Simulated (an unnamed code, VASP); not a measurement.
**ZrN in two plane-wave programs**

One calculation is typed for both programs; each brings its own data sets. How far apart do they land? The cell is taken from a series of runs on this material, whose earlier steps may have relaxed, scaled, displaced or heated it; both programs get it as it stands.

Program: the unnamed code. Level of theory: plane waves, with VASP 6.6.1 beside it; PBE with D3(BJ). Results are calculated unless marked as measured.

### 1. Set-up

Symmetry: Fm-3m, No. 225, cubic system. The conventional cell has a = 4.559 Å, b = 4.559 Å, c = 4.559 Å, α = 90.00°, β = 90.00°, γ = 90.00°. Nearest to Zr lie 6 N at 2.28 Å. Nearest to N lie 6 Zr at 2.28 Å. Farther neighbours and most contacts between anions are not listed.

Coordinates:

```cif
data_structure
_symmetry_space_group_name_H-M 'Fm-3m'
_symmetry_Int_Tables_number 225
_cell_length_a 4.5590
_cell_length_b 4.5590
_cell_length_c 4.5590
_cell_angle_alpha 90.000
_cell_angle_beta 90.000
_cell_angle_gamma 90.000
_cell_volume 94.75
loop_
_atom_site_label
_atom_site_type_symbol
_atom_site_symmetry_multiplicity
_atom_site_Wyckoff_symbol
_atom_site_fract_x
_atom_site_fract_y
_atom_site_fract_z
_atom_site_occupancy
Zr1 Zr 4 b 0.50000 0.00000 0.00000 1
N1 N 4 a 0.00000 0.00000 0.00000 1
```

### 2. The unnamed code: relaxation of cell and atoms, PBE with D3(BJ)

The unnamed code runs on its default PAW (the set named soft_2) files.

The relaxed volume is the usual yardstick between codes: in a stiff, nearly cubic crystal its relative difference is about their pressure difference at one cell divided by the bulk modulus.

Input file input.yaml:

```yaml
crystal:
  lattice:
    - [0.0, 2.2794871262, 2.2794871262]
    - [2.2794871262, 0.0, 2.2794871262]
    - [2.2794871262, 2.2794871262, 0.0]
  atoms:
    - { symbol: Zr, position: [0.5, 0.5, 0.5] }
    - { symbol: "N", position: [0.0, 0.0, 0.0] }
kpoints:
  mp_grid: { grid: [20, 20, 20] }
hamiltonian:
  xc: pbe
  dispersion: d3bj
scf:
  occupations: { method: methfessel_paxton, width: 0.2 }
output:
  forces: true
  stress: true
  eigenvalues: true
  write_density: true
  write_potential: true
  elf: true
  volumetric_format: npy
relax:
  adjacent_minimum: "off"
  f_tol: 0.001
  max_steps: 60
  cell: { stress_tol: 0.01 }
```

Run with:

```console
> dft run input.yaml --threads 4 --pin off --max-ram 7168MiB --backend cpu --events-out ev --progress --plain --runs-dir out
```

Numbers of over 12 decimals in the logs are rounded to 6 here.

What it wrote:

```text
Engine: dft, aarch64-unknown-linux-gnu
Pseudopotentials: kind: paw
Pseudopotential: Zr, paw, valence charge 12, recommended cutoff 420 eV (normal), Zr.paw
Pseudopotential: N, paw, valence charge 5, recommended cutoff 420 eV (normal), N.paw
Functional definition: PBE
  parameter kappa = 0.804
  parameter beta = 0.066725
  exchange = pbe_x(kappa = kappa, mu = beta*pi^2/3)
  correlation = pbe_c(beta = beta)
Crystal: 2 atoms, lattice volume = 23.689 Å³
Basis set: ecut = 420 eV, 459 PW (Γ), exchange–correlation on 48×48×48 points (8 copies of the dense FFT grid, shifted against one another)
Bands: 13, of which v1, the nominal top of the filled ones, is band 9 counted from 1 (8 counted from 0)
Symmetry: 48 space group operations
Space group: Fm-3m (ITA 225), of the structure as read, at distance tolerance 2.9e-5 Å
k-points: 256 of 8000
Non-local potential: Zr, projectors of the file, l = 0: 3, l = 1: 2, l = 2: 2, l = 3: 2
Non-local potential: N, projectors of the file, l = 0: 2, l = 1: 2, l = 2: 1
PAW form: soft (Blöchl's): semilocal exchange-correlation on the pseudo side does not see the compensation charge
PAW one-centre angular grid: Zr, 590 points (default); XC on 64 Gauss nodes
PAW one-centre angular grid: N, 110 points (default); XC on 64 Gauss nodes
Initial density: superposition of atomic densities (neutral atoms: chi_scale 0, normalization atom), corrected by the library's trained network
Initial wavefunctions: pseudopotential atomic-orbital guess
Functional: x = pbe(κ = 0.804, μ = 0.219515), c = pbe(β = 0.066725)
SCF iter   1: F=—  HF=-4572.167511 eV  |F-HF|=—  |Δ(HF+E_count)|=         —  Δρ=1.13e-3  dr2=3.07e-4  ethr=1.77e-3  ⟨swp⟩=5.0  Hψ=16043  notcnv=0
preconditioner: auto → none  [metal: Δε(μ)=0.018 eV  Ē_g=18.976 eV  σ=0.200 eV  W_gap=0.08  n_scr=8 (ndim 8)  ℏωp=29.5 eV  f_vac=0.000  D(μ)=0.69/eV (n_scr^D=0)  sad-step TF]
SCF iter   2: F=—  HF=-4572.167239 eV  |F-HF|=—  |Δ(HF+E_count)|=   2.73e-4  S|Δr|=    0.00e0  Δρ=7.17e-4  dr2=1.36e-4  ethr=1.80e-6  ⟨swp⟩=2.2  Hψ=7033  notcnv=0
SCF iter   3: F=—  HF=-4572.167250 eV  |F-HF|=—  |Δ(HF+E_count)|=   1.12e-5  S|Δr|=    0.00e0  Δρ=2.39e-4  dr2=1.08e-5  ethr=7.99e-7  ⟨swp⟩=2.0  Hψ=4180  notcnv=0
SCF iter   4: F=—  HF=-4572.167241 eV  |F-HF|=—  |Δ(HF+E_count)|=   8.86e-6  S|Δr|=    0.00e0  Δρ=5.35e-5  dr2=5.14e-7  ethr=6.36e-8  ⟨swp⟩=2.1  Hψ=5437  notcnv=0
SCF iter   5: F=-4572.167241 eV  HF=-4572.167241 eV  |F-HF|=3.47e-9  |Δ(HF+E_count)|=   1.79e-8  S|Δr|=    0.00e0  Δρ=9.87e-6  dr2=1.46e-8  ethr=5.88e-10  ⟨swp⟩=9.3  Hψ=22614  notcnv=0
SCF 1 converged in 5 iterations: F = -4572.167241 eV  dr2 = 1.46e-8
  greatest PAW one-centre occupation: 0.996 electrons in one spin orbital (limit 2), on the Zr atom at site 0 (counted from 0), in its partial waves of l = 0
relax step   1: F+E_penalty+E_count = -4572.16724101 eV  Δ(F+E_penalty+E_count) = +0.000e0 eV  max|allowed force component| = 1.824e-29 eV/Å  Δτ_max = 0.0000 Å  P = -0.017 GPa  Ω = 23.689 Å³  (5 SCF iters, dr2 threshold 1.00e-7 eV, accepted)
[...]
relax step   2: F+E_penalty+E_count = -4572.16724675 eV  Δ(F+E_penalty+E_count) = -5.743e-6 eV  max|allowed force component| = 4.904e-29 eV/Å  Δτ_max = 0.0000 Å  P = +0.010 GPa  Ω = 23.686 Å³  energy of the carried Pulay correction = +5.685e-6 eV  (3 SCF iters, dr2 threshold 7.33e-10 eV, accepted)
[...]
relax step   3: F+E_penalty+E_count = -4572.16724467 eV  Δ(F+E_penalty+E_count) = +2.081e-6 eV  max|allowed force component| = 1.528e-29 eV/Å  Δτ_max = 0.0000 Å  P = -0.000 GPa  Ω = 23.687 Å³  energy of the carried Pulay correction = +3.575e-6 eV  (3 SCF iters, dr2 threshold 2.55e-10 eV, accepted)
[...]
relax step   4: F+E_penalty+E_count = -4572.16724467 eV  Δ(F+E_penalty+E_count) = -9.095e-13 eV  max|allowed force component| = 7.757e-30 eV/Å  Δτ_max = 0.0000 Å  P = -0.000 GPa  Ω = 23.687 Å³  stress off target by 2.07e-4 GPa  SCF on the basis re-selected at this cell (its energy is not comparable with the rows above)  (4 SCF iters)
basis re-selected at this cell: Δ(F+E_penalty+E_count) = -9.095e-13 eV, ΔP = -0.000 GPa vs the last step (what re-selecting the basis moved, of the pressure what is left beyond the Pulay correction that the steps carried, after the strain that the cell walked since its last selection, with what the two solves' SCF thresholds leave and, on support functions, any second-order correction that the steps lacked; it is no  [...]
SCF converged after 4 iterations
Stability not checked: this state was not tested for a lower state beside it, because cold or Methfessel-Paxton smearing, or corrected tetrahedra, fill the levels in a way that the test cannot read (fill_not_monotonic; see scf.lower_state_search)
Free energy (F): -4572.167245 eV
Harris-Foulkes:  -4572.167245 eV  (|F-HF|=0.00e0)
Internal energy: -4572.166889 eV  (E = F + TS)
E sigma→0 (E₀):  -4572.167156 eV
Entropy (-TS):   -0.000356 eV (-0.178 meV/atom)
Fermi energy:    18.036491 eV
--- Per-component energies (eV) ---
  E_band       = -20.552175
  E_kinetic    = 468.880872
  E_local      = -612.987006  (includes V_loc(G=0)·N_el)
  E_nonlocal   = 123.217559
  E_hartree    = 185.020534
  E_xc         = -224.678268
  E_vxc        = -271.300215  (∫ρ·V_xc dr)
  E_paw        = -3080.525814  (= ΣΔE_a)
  E_vpaw       = -98.404560  (= ΣTr[D̂ρ^β])
  E_aug_tail   = 0.000117  (compensation charges beyond the density's cutoff)
  E_ewald      = -1430.227275
  E_disp       = -0.867607  (pairwise vdW)
  E_smearing   = -0.000356  (= −TS)
  E_closure    = 0.000000  (closes the sum)
  Σ components = -4572.167245   (vs F -4572.167245, Δ=0.00e0)
--- Forces (eV/Å), atoms counted from 1 ---
  atom   1  Zr     0.00000000     0.00000000    -0.00000000
  atom   2  N     -0.00000000     0.00000000    -0.00000000
  max |Σ_I F_I| component: 1.39e-29 eV/Å
--- Stress (GPa, compression-positive) ---
       -0.000207      -0.000000      -0.000000
       -0.000000      -0.000207      -0.000000
       -0.000000      -0.000000      -0.000207
  P = ⅓ Tr σ = -0.0002 GPa (-0.002 kbar)
--- Band table (eV; the first three rows and the last of 256) ---
  k-point 0: bands = [... 5 lower, 15.3209, 15.3209, 15.3209, 17.5976, 17.5976, 17.5976, 19.6268, 19.6268]
  k-point 1: bands = [... 5 lower, 15.0892, 15.1620, 15.1620, 17.6788, 17.6788, 17.6831, 19.8232, 19.8232]
  k-point 2: bands = [... 5 lower, 14.5236, 14.7711, 14.7711, 17.8638, 17.8946, 17.8946, 20.3498, 20.3498]
  k-point 255: bands = [... 5 lower, 12.5024, 13.2394, 13.2394, 19.0454, 19.0454, 22.6623, 22.7720, 24.0727]
--- Relaxed structure (3 steps of the walk, 3 accepted, 1 SCFs on fresh bases) ---
  F+E_penalty+E_count = -4572.16724467 eV   max|allowed force component| = 7.757e-30 eV/Å   (the final SCF, on the basis selected at the relaxed cell)
  cell:  # Å, volume = 23.6872 Å³
    - [0, 2.279438, 2.279438]
    - [2.279438, 0, 2.279438]
    - [2.279438, 2.279438, 0]
  atoms:
    - { symbol: Zr, position: [0.5, 0.5, 0.5] }
    - { symbol: N, position: [0, 0, 0] }
```

Elapsed: 8.9 s, on 4 threads of Arm Neoverse N1, shared host; peak memory 0.4 GiB.

### 3. VASP: relaxation of cell and atoms, PBE with D3(BJ)

The same cell, functional, mesh and smearing now go to VASP, with its own data sets.

Lines of VASP's logs that name or quote its potential files are left out.

Input file INCAR:

```
SYSTEM = ZrN
PREC = Accurate
ENCUT = 600
EDIFF = 1E-07
NELM = 120
ISMEAR = 1
SIGMA = 0.2
LREAL = .FALSE.
ALGO = Normal
GGA = PE
IVDW = 12
NBANDS = 14
LASPH = .TRUE.
LORBIT = 11
LWAVE = .FALSE.
LCHARG = .FALSE.
ISIF = 3
IBRION = 2
NSW = 80
EDIFFG = -0.005
GGA_COMPAT = .FALSE.
NELMIN = 4
KPAR = 2
```

Input file POSCAR:

```
ZrN
1.0
    0.0000000000      2.2794870000      2.2794870000
    2.2794870000      0.0000000000      2.2794870000
    2.2794870000      2.2794870000      0.0000000000
Zr N
1 1
Direct
    0.5000000000      0.5000000000      0.5000000000
    0.0000000000      0.0000000000      0.0000000000
```

Input file KPOINTS:

```
Automatic mesh
0
Gamma
20 20 20
0 0 0
```

The projector-augmented-wave data sets are Zr_sv and N (PBE family, release 64).

Run with:

```console
> mpirun -np 2 vasp_std
```

What it wrote:

```text
[banner, memory and clock lines left out]
running    2 mpi-ranks, on    1 nodes
 distrk:  each k-point on    1 cores,    2 groups
 distr:  one band on    1 cores,    1 groups

 POSCAR found type information on POSCAR ZrN
 POSCAR found :  2 types and       2 ions
 LDA part: xc-table for (Slater+PW92), standard interpolation
 POSCAR, INCAR and KPOINTS ok, starting setup
 FFT: planning ... GRIDC
 FFT: planning ... GRID_SOFT
 FFT: planning ... GRID
 WAVECAR not read
 entering main loop
       N       E                     dE             d eps       ncg     rms          rms(c)
DAV:   1     0.124985603521E+03    0.12499E+03   -0.97518E+03  7176   0.134E+03
DAV:   2    -0.163722699561E+02   -0.14136E+03   -0.13302E+03  9128   0.354E+02
DAV:   3    -0.237252832900E+02   -0.73530E+01   -0.72894E+01 11688   0.740E+01
DAV:   4    -0.238182000716E+02   -0.92917E-01   -0.92875E-01  8600   0.624E+00
DAV:   5    -0.238194601037E+02   -0.12600E-02   -0.12600E-02  9548   0.554E-01    0.225E+01
DAV:   6    -0.204734487523E+02    0.33460E+01   -0.90472E+00  8272   0.299E+01    0.835E+00
DAV:   7    -0.203852952442E+02    0.88154E-01   -0.75755E-01  8556   0.777E+00    0.707E+00
DAV:   8    -0.203784206469E+02    0.68746E-02   -0.28389E-01  8394   0.506E+00    0.408E+00
DAV:   9    -0.203601140866E+02    0.18307E-01   -0.73647E-02  8146   0.250E+00    0.101E+00
DAV:  10    -0.203600748345E+02    0.39252E-04   -0.15693E-03  9424   0.470E-01    0.397E-01
DAV:  11    -0.203599728266E+02    0.10201E-03   -0.59125E-04  8272   0.235E-01    0.741E-02
DAV:  12    -0.203599664965E+02    0.63301E-05   -0.14451E-05  8760   0.330E-02    0.369E-03
DAV:  13    -0.203599662113E+02    0.28524E-06   -0.25756E-07  8286   0.529E-03    0.963E-04
DAV:  14    -0.203599661894E+02    0.21846E-07   -0.14077E-08  4412   0.145E-03
   1 F= -.21227255E+02 E0= -.21227137E+02  d E =-.212273E+02
 curvature:   0.00 expect dE= 0.000E+00 dE for cont linesearch  0.000E+00
 trial: gam= 0.00000 g(F)=  0.124E-60 g(S)=  0.335E-04 ort = 0.000E+00 (trialstep = 0.100E+01)
 search vector abs. value=  0.335E-04
 bond charge predicted
       N       E                     dE             d eps       ncg     rms          rms(c)
DAV:   1    -0.203616101273E+02   -0.16439E-02   -0.83094E-03  7474   0.957E-01    0.208E-01
DAV:   2    -0.203614005020E+02    0.20963E-03   -0.47661E-04  8566   0.239E-01    0.624E-02
DAV:   3    -0.203613588334E+02    0.41669E-04   -0.25789E-04 10542   0.131E-01    0.278E-02
DAV:   4    -0.203613616557E+02   -0.28224E-05   -0.39354E-06  9010   0.214E-02    0.144E-02
DAV:   5    -0.203613634723E+02   -0.18166E-05   -0.49349E-06 11076   0.116E-02    0.442E-03
DAV:   6    -0.203613630960E+02    0.37632E-06   -0.65695E-07 11408   0.508E-03    0.128E-03
DAV:   7    -0.203613630226E+02    0.73342E-07   -0.83384E-09  4142   0.109E-03
   2 F= -.21227240E+02 E0= -.21227122E+02  d E =0.150312E-04
 trial-energy change:    0.000015  1 .order    0.000013   -0.000034    0.000060
 step:   0.3343(harm=  0.3568)  dis= 0.00000  next Energy=   -21.227261 (dE=-0.554E-05)
 bond charge predicted
       N       E                     dE             d eps       ncg     rms          rms(c)
DAV:   1    -0.203605521777E+02    0.81092E-03   -0.36792E-03  7456   0.637E-01    0.138E-01
DAV:   2    -0.203604557483E+02    0.96429E-04   -0.21004E-04  8542   0.159E-01    0.415E-02
DAV:   3    -0.203604367919E+02    0.18956E-04   -0.11408E-04 10494   0.872E-02    0.185E-02
DAV:   4    -0.203604397650E+02   -0.29731E-05   -0.17461E-06  9046   0.142E-02    0.962E-03
DAV:   5    -0.203604430295E+02   -0.32645E-05   -0.21743E-06 11080   0.770E-03    0.297E-03
DAV:   6    -0.203604438651E+02   -0.83557E-06   -0.29444E-07 10182   0.342E-03    0.827E-04
DAV:   7    -0.203604439171E+02   -0.52080E-07   -0.69816E-09  4028   0.883E-04
   3 F= -.21227260E+02 E0= -.21227142E+02  d E =-.491503E-05
 curvature:  -0.18 expect dE=-0.240E-07 dE for cont linesearch -0.240E-07
 trial: gam=-0.05936 g(F)=  0.264E-58 g(S)=  0.135E-06 ort = 0.212E-05 (trialstep = 0.867E+00)
 search vector abs. value=  0.640E-09
 reached required accuracy - stopping structural energy minimisation
```

OUTCAR, selected parts (step 3):

```text
ion  position               nearest neighbor table
   1  0.500  0.500  0.500-   2 2.28   2 2.28   2 2.28   2 2.28   2 2.28   2 2.28
   2  0.000  0.000  0.000-   1 2.28   1 2.28   1 2.28   1 2.28   1 2.28   1 2.28

  LATTYP: Found a face centered cubic cell.
 ALAT       =     4.5589740000

 Subroutine GETGRP returns: Found 48 space group operations
 (whereof 48 operations were pure point group operations)

The static configuration has the point symmetry O_h .

 Found    256 irreducible k-points:

   k-points           NKPTS =    256   k-points in BZ     NKDIM =    256   number of bands    NBANDS=     14

   dimension x,y,z NGX =    28 NGY =   28 NGZ =   28
   dimension x,y,z NGXF=    56 NGYF=   56 NGZF=   56

   ENCUT  =  600.0 eV  44.10 Ry    6.64 a.u.   6.44  6.44  6.44*2*pi/ulx,y,z

   NELECT =      17.0000    total number of electrons

 k-points in reciprocal lattice and weights: Automatic mesh
   0.00000000  0.00000000  0.00000000       0.000
   0.05000000  0.00000000  0.00000000       0.001
   0.10000000  0.00000000  0.00000000       0.001
   0.15000000  0.00000000  0.00000000       0.001
   0.20000000  0.00000000  0.00000000       0.001
   0.25000000  0.00000000  0.00000000       0.001
   0.30000000  0.00000000  0.00000000       0.001
   0.35000000  0.00000000  0.00000000       0.001
   0.40000000  0.00000000  0.00000000       0.001
[...]
-0.30000000  0.50000000  0.20000000       0.002
  -0.25000000  0.50000000  0.25000000       0.001

 Edisp (eV)   -0.86588

 average (electrostatic) potential at core
       1 -72.0527       2 -57.3613

 E-fermi :  12.2171

 k-point     1 :       0.0000    0.0000    0.0000
  band No.  band energies     occupation
    ...
      7       9.5017      2.00000
      8       9.5017      2.00000
      9      11.7780      2.00809
     10      11.7780      2.00809
     11      11.7780      2.00809
     12      13.8055     -0.00000
     13      13.8055     -0.00000
     14      15.2178     -0.00000

 k-point     2 :       0.0500    0.0000    0.0000
  band No.  band energies     occupation
    ...
      7       9.3429      2.00000
      8       9.3429      2.00000
      9      11.8592      2.02970
     10      11.8592      2.02970
     11      11.8635      2.03138
     12      14.0018     -0.00000
     13      14.0018     -0.00000
     14      15.3710     -0.00000

 k-point     3 :       0.1000    0.0000    0.0000
  band No.  band energies     occupation
    ...
      7       8.9531      2.00000
      8       8.9531      2.00000
      9      12.0440      2.00984
     10      12.0750      1.92697
     11      12.0750      1.92697
     12      14.5281     -0.00000
     13      14.5281     -0.00000
     14      15.7897     -0.00000

 Edisp (eV)   -0.86682

  Total       0.00136     0.00136     0.00136     0.00000     0.00000    -0.00000
  in kB       0.09217     0.09217     0.09217     0.00000     0.00000    -0.00000
  external pressure =        0.09 kB  Pullay stress =        0.00 kB

  energy-cutoff  :      600.00
  volume of cell :       23.70
      direct lattice vectors                 reciprocal lattice vectors
     0.000000000  2.279882505  2.279882505    -0.219309547  0.219309547  0.219309547
     2.279882505 -0.000000000  2.279882505     0.219309547 -0.219309547  0.219309547
     2.279882505  2.279882505  0.000000000     0.219309547  0.219309547 -0.219309547

 POSITION                                       TOTAL-FORCE (eV/Angst)
 -----------------------------------------------------------------------------------
      2.27988      2.27988      2.27988         0.000000      0.000000      0.000000
      0.00000      0.00000      0.00000        -0.000000     -0.000000     -0.000000
 -----------------------------------------------------------------------------------
    total drift:                                0.000000      0.000000      0.000000

  FREE ENERGIE OF THE ION-ELECTRON SYSTEM (eV)
  ---------------------------------------------------
  free  energy   TOTEN  =       -21.2272602064 eV

  energy  without entropy=      -21.2269060251  energy(sigma->0) =      -21.22714215

 reached required accuracy - stopping structural energy minimisation

 total charge
# of ion       s       p       d       tot
------------------------------------------
    1        2.163   6.036   1.694   9.893
    2        1.241   2.477   0.000   3.718
--------------------------------------------------
tot          3.404   8.513   1.694  13.611

[... 3 further parts left out ...]
```

CONTCAR:

```
ZrN
   1.00000000000000
     0.0000000000000000    2.2798825047969347    2.2798825047969347
     2.2798825047969347   -0.0000000000000000    2.2798825047969347
     2.2798825047969347    2.2798825047969347    0.0000000000000000
  Zr              N
     1     1
Direct
     0.5000000000000000    0.5000000000000000    0.5000000000000000
     0.0000000000000000    0.0000000000000000    0.0000000000000000
```

### 4. Side by side

Known differences besides the potentials themselves: the cutoff is 420 eV in the unnamed code and 600 eV in VASP; the unnamed code adds a Pulay correction to the stress that steers its cell, VASP none. Total energies have different zeros and are not compared.

Compared:

| quantity | unnamed code | VASP | difference |
| --- | --- | --- | --- |
| volume (Å³) | 23.69 | 23.70 | -0.06 % |
| edge a after relaxation, in the typed setting (Å) | 3.224 | 3.224 | -0.02 % |

[end of part 1 of 2]

[Lines on the potential files, build, host, timing and source positions are cut from VASP's logs without a mark.]

[Logs are printed without paths, hosts, clocks, repeated set-up lines and the standing remarks that a program may print on its own settings, such as how far it seeks lower states.]

[Hosts, paths, dates, database ids (printed as entryN), source tags and the programs' standing remarks are cut or masked in the printed files.]

[VASP runs that did not converge can be left out without a line of their own.]
